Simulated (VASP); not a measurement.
# HfCrAgS4 (P2/m) in VASP: single point with PBEsol+U

Aim: the single point of HfCrAgS4 with PBEsol+U.

Program: VASP 6.6.1. These are calculated values, not measurements. Logs are shortened: lines on timing, memory, paths and dates and some standing lists are left out, and cuts for length are marked.

## 1. The cell of the first run

It takes space group P2/m (No. 10, monoclinic). Conventional cell: a = 6.110 Å, b = 3.599 Å, c = 6.555 Å, α = 90.00°, β = 91.53°, γ = 90.00°. Within 3.3 Å of Hf (site symmetry 2/m) lie 6 S at 2.53 Å. Within 3.3 Å of Cr (site symmetry 2/m) lie 6 S at 2.45 Å and 2 Ag at 3.28 Å. Within 3.6 Å of Ag (site symmetry 2/m) lie 6 S at 2.65 to 2.81 Å and 2 Cr at 3.28 Å and 2 Ag at 3.60 Å. S (site symmetry m) has 1 Cr at 2.45 Å and 2 Hf at 2.53 Å and 1 Ag at 2.65 Å within 3.2 Å. Within 3.2 Å of S (site symmetry m) lie 2 Cr at 2.45 Å and 1 Hf at 2.53 Å and 2 Ag at 2.81 Å.

## 2. Single point, PBEsol+U, collinear spin, antiferromagnetic start

File INCAR:

```
PREC = Accurate
ENCUT = 520
EDIFF = 1E-6
ISMEAR = -1
SIGMA = 0.1
LREAL = False
LASPH = True
NELM = 150
ALGO = Normal
ISIF = 2
LWAVE = False
LCHARG = False
ISPIN = 2
MAGMOM = 0 0 3.29 -3.29 -0.01 0.01 -0.05 0.05 -0.11 0.11 -0.11 0.11 -0.05 0.05
LORBIT = 11
LMAXMIX = 4
LDAU = True
LDAUTYPE = 2
LDAUL = -1 2 -1 -1
LDAUU = 0 3.5 0 0
LDAUJ = 0 0 0 0
LDAUPRINT = 1
GGA = PS
NBANDS = 74
KPAR = 4
```

File KPOINTS:

```
regular mesh
0
Gamma
  2 6 4
```

File POSCAR:

```
HfCrAgS4
1.0
   12.2199340000      0.0000000000      0.0000000000
    0.0000000000      3.5989280000      0.0000000000
   -0.1745550000      0.0000000000      6.5526060000
Hf Cr Ag S
2 2 2 8
Direct
    0.0000000000      0.5000000000      0.0000000000
    0.5000000000      0.5000000000      0.0000000000
    0.2500000000      0.0000000000      0.0000000000
    0.7500000000      0.0000000000      0.0000000000
    0.2500000000      0.0000000000      0.5000000000
    0.7500000000      0.0000000000      0.5000000000
    0.4100510000      0.0000000000      0.7816000000
    0.9100510000      0.0000000000      0.7816000000
    0.1706220000      0.5000000000      0.7892120000
    0.6706220000      0.5000000000      0.7892120000
    0.3293780000      0.5000000000      0.2107880000
    0.8293780000      0.5000000000      0.2107880000
    0.0899490000      0.0000000000      0.2184000000
    0.5899490000      0.0000000000      0.2184000000
```

Potentials or basis: VASP PAW PBE potentials, release 64 (Hf_pv, Cr_pv, Ag, S).

The run is started by

```bash
$ cat potpaw_PBE.64/Hf_pv/POTCAR potpaw_PBE.64/Cr_pv/POTCAR potpaw_PBE.64/Ag/POTCAR potpaw_PBE.64/S/POTCAR > POTCAR
$ mpirun -np 4 vasp_std > vasp.out
```

OUTCAR:

```text
PREC = Accurate
   ENCUT = 520
   EDIFF = 1E-6
   ISMEAR = -1
   LREAL = False
   LASPH = True
   NELM = 150
   ISIF = 2
   ISPIN = 2
   LORBIT = 11
   GGA = PS

 ion  position               nearest neighbor table
   1  0.000  0.500  0.000-   9 2.53  12 2.53   8 2.53  13 2.53   8 2.53  13 2.53
   2  0.500  0.500  0.000-  10 2.53  11 2.53   7 2.53  14 2.53   7 2.53  14 2.53
   3  0.250  0.000  0.000-   9 2.45  11 2.45   9 2.45  11 2.45   7 2.45  13 2.45   5 3.28   5 3.28

   4  0.750  0.000  0.000-  10 2.45  12 2.45  10 2.45  12 2.45   8 2.45  14 2.45   6 3.28   6 3.28

   5  0.250  0.000  0.500-   7 2.65  13 2.65  11 2.81   9 2.81   9 2.81  11 2.81   3 3.28   3 3.28
[... 20 lines left out ...]
 A1 = (  -0.1745550000,   0.0000000000,   6.5526060000)
 A2 = (   0.0000000000,  -3.5989280000,   0.0000000000)
 A3 = (  12.2199340000,   0.0000000000,   0.0000000000)

Analysis of symmetry for initial positions (statically):
=====================================================================
 Subroutine PRICEL returns following result:

  LATTYP: Found a simple monoclinic cell.
 ALAT       =     6.1099670000
 B/A-ratio  =     0.5890257672
 C/A-ratio  =     1.0728258556
 COS(beta)  =    -0.0266295727
[... 12 lines left out ...]
 Subroutine GETGRP returns: Found  4 space group operations
 (whereof  4 operations were pure point group operations)
 out of a pool of  4 trial point group operations.

The static configuration has the point symmetry C_2h.

Analysis of symmetry for dynamics (positions and initial velocities):
=====================================================================
 Subroutine PRICEL returns following result:

  LATTYP: Found a simple monoclinic cell.
 ALAT       =     6.1099670000
 B/A-ratio  =     0.5890257672
 C/A-ratio  =     1.0728258556
 COS(beta)  =    -0.0266295727
[... 12 lines left out ...]
 Subroutine GETGRP returns: Found  4 space group operations
 (whereof  4 operations were pure point group operations)
 out of a pool of  4 trial point group operations.

The dynamic configuration has the point symmetry C_2h.

Analysis of structural, dynamic, and magnetic symmetry:
=====================================================================
 Subroutine PRICEL returns following result:

  LATTYP: Found a simple monoclinic cell.
 ALAT       =     6.1099670000
 B/A-ratio  =     0.5890257672
 C/A-ratio  =     1.0728258556
 COS(beta)  =    -0.0266295727
[... 12 lines left out ...]
 Subroutine GETGRP returns: Found  4 space group operations
 (whereof  4 operations were pure point group operations)
 out of a pool of  4 trial point group operations.

The overall configuration has the point symmetry C_2h.

 Subroutine INISYM returns: Found  4 space group operations
 (whereof  4 operations are pure point group operations),
 and found     2 'primitive' translations

----------------------------------------------------------------------------------------

                                     Primitive cell

  volume of cell :     144.0874

  direct lattice vectors                    reciprocal lattice vectors
     6.109967000  0.000000000  0.000000000     0.163667005  0.000000000  0.004359929
     0.000000000  3.598928000  0.000000000     0.000000000  0.277860518  0.000000000
    -0.174555000  0.000000000  6.552606000     0.000000000  0.000000000  0.152611038

  length of vectors
     6.109967000  3.598928000  6.554930575     0.163725067  0.277860518  0.152611038

  position of ions in fractional coordinates (direct lattice)
     0.000000000  0.500000000  0.000000000
     0.500000000  0.000000000  0.000000000
     0.500000000  0.000000000  0.500000000
     0.820102000  0.000000000  0.781600000
     0.341244000  0.500000000  0.789212000
     0.658756000  0.500000000  0.210788000
     0.179898000  0.000000000  0.218400000

  ion indices of the primitive-cell ions
   primitive index   ion index
                 1           1
                 2           3
                 3           5
                 4           8
                 5           9
[... 144 lines left out ...]
  o =  0.4071  v =  0.0000  0.0000  0.0000  0.0000  0.0000  0.5765  0.8171  0.0000  0.0000  0.0000      0.0000  0.0000  0.0000  0.0000  0.0000  0.0000  0.0000  0.0000  0.0000  0.0000
  o =  0.4238  v =  0.0000  0.0000  0.0000  0.0000  0.0000  0.0000  0.0000  0.0117  0.7981 -0.6024      0.0000  0.0000  0.0000  0.0000  0.0000  0.0000  0.0000  0.0000  0.0000  0.0000
  o =  0.9077  v =  0.0000  0.0000  0.0000  0.0000  0.0000 -0.8171  0.5765  0.0000  0.0000  0.0000      0.0000  0.0000  0.0000  0.0000  0.0000  0.0000  0.0000  0.0000  0.0000  0.0000
  o =  0.9108  v =  0.0000  0.0000  0.0000  0.0000  0.0000  0.0000  0.0000 -0.6570  0.4603  0.5971      0.0000  0.0000  0.0000  0.0000  0.0000  0.0000  0.0000  0.0000  0.0000  0.0000
  o =  0.9136  v =  0.0000  0.0000  0.0000  0.0000  0.0000  0.0000 -0.0000  0.7538  0.3888  0.5298      0.0000  0.0000  0.0000  0.0000  0.0000  0.0000  0.0000  0.0000  0.0000  0.0000

atom =   4  type =  2  l = 2

 onsite density matrix

spin component  1

  0.7413 -0.2358 -0.0000  0.0000 -0.0000
 -0.2358  0.5735 -0.0000 -0.0000  0.0000
 -0.0000 -0.0000  0.9124 -0.0037  0.0046
  0.0000 -0.0000 -0.0037  0.6010  0.2347
 -0.0000  0.0000  0.0046  0.2347  0.7349

spin component  2

  0.0876  0.0695  0.0000 -0.0000  0.0000
  0.0695  0.1415  0.0000  0.0000 -0.0000
  0.0000  0.0000  0.0338 -0.0023 -0.0002
 -0.0000  0.0000 -0.0023  0.1361 -0.0760
  0.0000 -0.0000 -0.0002 -0.0760  0.0921

 occupancies and eigenvectors

  o =  0.0327  v =  0.0000  0.0000  0.0000  0.0000  0.0000  0.0000 -0.0000  0.8313  0.3411  0.4389      0.0000  0.0000  0.0000  0.0000  0.0000  0.0000  0.0000  0.0000  0.0000  0.0000
  o =  0.0360  v =  0.0000  0.0000  0.0000  0.0000  0.0000  0.0000  0.0000  0.5557 -0.4944 -0.6684      0.0000  0.0000  0.0000  0.0000  0.0000  0.0000  0.0000  0.0000  0.0000  0.0000
  o =  0.0400  v =  0.0000  0.0000  0.0000  0.0000  0.0000 -0.8249  0.5652  0.0000 -0.0000  0.0000      0.0000  0.0000  0.0000  0.0000  0.0000  0.0000  0.0000  0.0000  0.0000  0.0000
  o =  0.1891  v =  0.0000  0.0000  0.0000  0.0000  0.0000 -0.5652 -0.8249 -0.0000  0.0000 -0.0000      0.0000  0.0000  0.0000  0.0000  0.0000  0.0000  0.0000  0.0000  0.0000  0.0000
  o =  0.1932  v =  0.0000  0.0000  0.0000  0.0000  0.0000  0.0000 -0.0000  0.0110 -0.7995  0.6006      0.0000  0.0000  0.0000  0.0000  0.0000  0.0000  0.0000  0.0000  0.0000  0.0000
  o =  0.4071  v =  0.5765  0.8171  0.0000 -0.0000  0.0000  0.0000  0.0000  0.0000  0.0000  0.0000      0.0000  0.0000  0.0000  0.0000  0.0000  0.0000  0.0000  0.0000  0.0000  0.0000
  o =  0.4238  v =  0.0000 -0.0000 -0.0117 -0.7981  0.6024  0.0000  0.0000  0.0000  0.0000  0.0000      0.0000  0.0000  0.0000  0.0000  0.0000  0.0000  0.0000  0.0000  0.0000  0.0000
  o =  0.9077  v = -0.8171  0.5765  0.0000 -0.0000  0.0000  0.0000  0.0000  0.0000  0.0000  0.0000      0.0000  0.0000  0.0000  0.0000  0.0000  0.0000  0.0000  0.0000  0.0000  0.0000
  o =  0.9108  v =  0.0000  0.0000  0.6570 -0.4603 -0.5971  0.0000  0.0000  0.0000  0.0000  0.0000      0.0000  0.0000  0.0000  0.0000  0.0000  0.0000  0.0000  0.0000  0.0000  0.0000
  o =  0.9136  v =  0.0000  0.0000 -0.7538 -0.3888 -0.5298  0.0000  0.0000  0.0000  0.0000  0.0000      0.0000  0.0000  0.0000  0.0000  0.0000  0.0000  0.0000  0.0000  0.0000  0.0000

 number of electron     113.9999999 magnetization      -0.0000000

 Free energy of the ion-electron system (eV)
  ---------------------------------------------------
  ext. energy  EPLUGINS =         0.00000000
  ---------------------------------------------------
  free energy    TOTEN  =       -91.74378904 eV

  energy without entropy =      -91.73974798  energy(sigma->0) =      -91.74176851

 E-fermi :   4.8230     XC(G=0): -10.1042

 val. band max:        4.4951405015   @ k =   0.0000   0.0000   0.5000
 cond. band min:       5.2768506917   @ k =   0.0000   0.0000   0.5000
 fundamental gap:      0.7817101902
 Fermi energy:         4.8230126673

 spin component 1

 k-point     1 :       0.0000    0.0000    0.0000
  band No.  band energies     occupation
      1     -39.7927      1.00000
      2     -39.7784      1.00000
      3     -39.7690      1.00000
      4     -36.6766      1.00000
      5     -36.6644      1.00000
      6     -36.6388      1.00000
[... 1717 lines left out ...]
     68       8.1924      0.00000
     69       8.1927      0.00000
 Fermi energy:         4.8230126673

 spin component 2

 k-point     1 :       0.0000    0.0000    0.0000
  band No.  band energies     occupation
      1     -39.7927      1.00000
      2     -39.7784      1.00000
      3     -39.7690      1.00000
      4     -36.6766      1.00000
      5     -36.6644      1.00000
      6     -36.6388      1.00000
[... 1717 lines left out ...]
     68       8.1924      0.00000
     69       8.1927      0.00000
 [bands above 69 left out]

------------------------ aborting loop because EDIFF is reached ----------------------------------------

  FORCE on cell =-STRESS in cart. coord.  units (eV):
  Direction    XX          YY          ZZ          XY          YZ          ZX
  --------------------------------------------------------------------------------------
  -------------------------------------------------------------------------------------
  Total       -3.4245115     -4.1060192     -4.4557270      0.0000000      0.0000000     -0.0948862
  in kB      -19.0393945    -22.8284004    -24.7726853      0.0000000      0.0000000     -0.5275424
  external PRESSURE =     -22.2134934 kB  Pullay stress =       0.0000000 kB

 VOLUME and BASIS-vectors are now :
 -----------------------------------------------------------------------------
  energy-cutoff  :      520.00
  volume of cell :      288.17
      direct lattice vectors                 reciprocal lattice vectors
    12.219934000  0.000000000  0.000000000     0.081833503  0.000000000  0.002179964
     0.000000000  3.598928000  0.000000000     0.000000000  0.277860518  0.000000000
    -0.174555000  0.000000000  6.552606000     0.000000000  0.000000000  0.152611038

 POSITION                                       TOTAL-FORCE (eV/Angst)
 -----------------------------------------------------------------------------------
      0.00000      1.79946      0.00000         0.000000      0.000000     -0.000000
      6.10997      1.79946      0.00000         0.000000      0.000000     -0.000000
      3.05498      0.00000      0.00000         0.000000      0.000000     -0.000000
      9.16495      0.00000      0.00000         0.000000      0.000000     -0.000000
      2.96771      0.00000      3.27630         0.000000      0.000000     -0.000000
      9.07767      0.00000      3.27630         0.000000      0.000000     -0.000000
      4.87436      0.00000      5.12152         0.027178      0.000000     -0.022949
     10.98433      0.00000      5.12152         0.027178      0.000000     -0.022949
      1.94723      1.79946      5.17140        -0.104618     -0.000000     -0.203141
      8.05720      1.79946      5.17140        -0.104618     -0.000000     -0.203141
      3.98818      1.79946      1.38121         0.104618      0.000000      0.203141
     10.09815      1.79946      1.38121         0.104618      0.000000      0.203141
      1.06105      0.00000      1.43109        -0.027178     -0.000000      0.022949
      7.17102      0.00000      1.43109        -0.027178      0.000000      0.022949
 -----------------------------------------------------------------------------------
    total drift:                                0.000000      0.000000      0.000000

  FREE ENERGIE OF THE ION-ELECTRON SYSTEM (eV)
  ---------------------------------------------------
  free  energy   TOTEN  =       -91.7437890400 eV

  energy  without entropy=      -91.7397479785  energy(sigma->0) =      -91.74176851

 total charge

# of ion       s       p       d       tot
------------------------------------------
    1        0.323   6.536   1.460   8.319
    2        0.323   6.536   1.460   8.319
    3        0.260   6.267   4.029  10.556
    4        0.260   6.267   4.029  10.556
    5        0.255   0.198   9.276   9.730
    6        0.255   0.198   9.276   9.730
    7        1.328   2.403   0.000   3.732
    8        1.328   2.403   0.000   3.732
    9        1.328   2.387   0.000   3.715
   10        1.328   2.387   0.000   3.715
   11        1.328   2.387   0.000   3.715
   12        1.328   2.387   0.000   3.715
   13        1.328   2.403   0.000   3.732
   14        1.328   2.403   0.000   3.732
--------------------------------------------------
tot         12.303  45.165  29.531  86.998

 magnetization (x)

# of ion       s       p       d       tot
------------------------------------------
    1        0.000   0.000   0.000   0.000
    2        0.000   0.000   0.000   0.000
    3       -0.028  -0.035  -3.065  -3.128
    4        0.028   0.035   3.065   3.128
    5       -0.000   0.001  -0.001  -0.000
    6        0.000  -0.001   0.001   0.000
    7        0.002   0.034   0.000   0.036
    8       -0.002  -0.034   0.000  -0.036
    9        0.003   0.071   0.000   0.074
   10       -0.003  -0.071   0.000  -0.074
   11        0.003   0.071   0.000   0.074
   12       -0.003  -0.071   0.000  -0.074
   13        0.002   0.034   0.000   0.036
   14       -0.002  -0.034   0.000  -0.036
--------------------------------------------------
tot          0.000   0.000  -0.000  -0.000
```

Run time: 5.8 min. Hardware: 4 MPI ranks of Intel Xeon Platinum 8488C (Sapphire Rapids), shared host; peak memory 0.97 GiB.

Results:

| Property | Result |
| --- | --- |
| Free energy | -91.7438 eV |
| Pressure | -2.2 GPa |
| Largest force | 0.228 eV/Å |
| Band gap on the k mesh | 0.78 eV |
| Net moment | 0.00 μB per cell |
| Site moments | Hf +0.00; Cr -3.13, +3.13; Ag -0.00, +0.00; S +0.04, -0.04, +0.07, -0.07 (each value once) μB |
| Valence electrons inside the program's atomic spheres | Hf 8.32; Cr 10.56; Ag 9.73; S 3.73, 3.71 (each value once) |

Forces on the atoms (eV/Å):
```
Hf   0.000  0.000  0.000
Hf   0.000  0.000  0.000
Cr   0.000  0.000  0.000
Cr   0.000  0.000  0.000
Ag   0.000  0.000  0.000
Ag   0.000  0.000  0.000
S    0.027  0.000 -0.023
S    0.027  0.000 -0.023
S   -0.105  0.000 -0.203
S   -0.105  0.000 -0.203
S    0.105  0.000  0.203
S    0.105  0.000  0.203
S   -0.027  0.000  0.023
S   -0.027  0.000  0.023
```

Eigenvalues of the final occupation matrices:
| site | spin | trace | eigenvalues |
| --- | --- | --- | --- |
| site 3 d | 1 | 0.49 | 0.03 0.04 0.04 0.19 0.19 |
| site 3 d | 2 | 3.56 | 0.41 0.42 0.91 0.91 0.91 |
| site 4 d | 1 | 3.56 | 0.41 0.42 0.91 0.91 0.91 |
| site 4 d | 2 | 0.49 | 0.03 0.04 0.04 0.19 0.19 |

Caveat: the antiferromagnetic order is the one typed at the start, and another may lie lower; semilocal functionals underestimate gaps, and a narrow one can read as zero; the PAW data sets were made with another functional, which shifts forces and pressure a little; spin-orbit coupling is left out, which moves the levels of the heavy elements. The state reached can hang on the start; a lower one may exist.
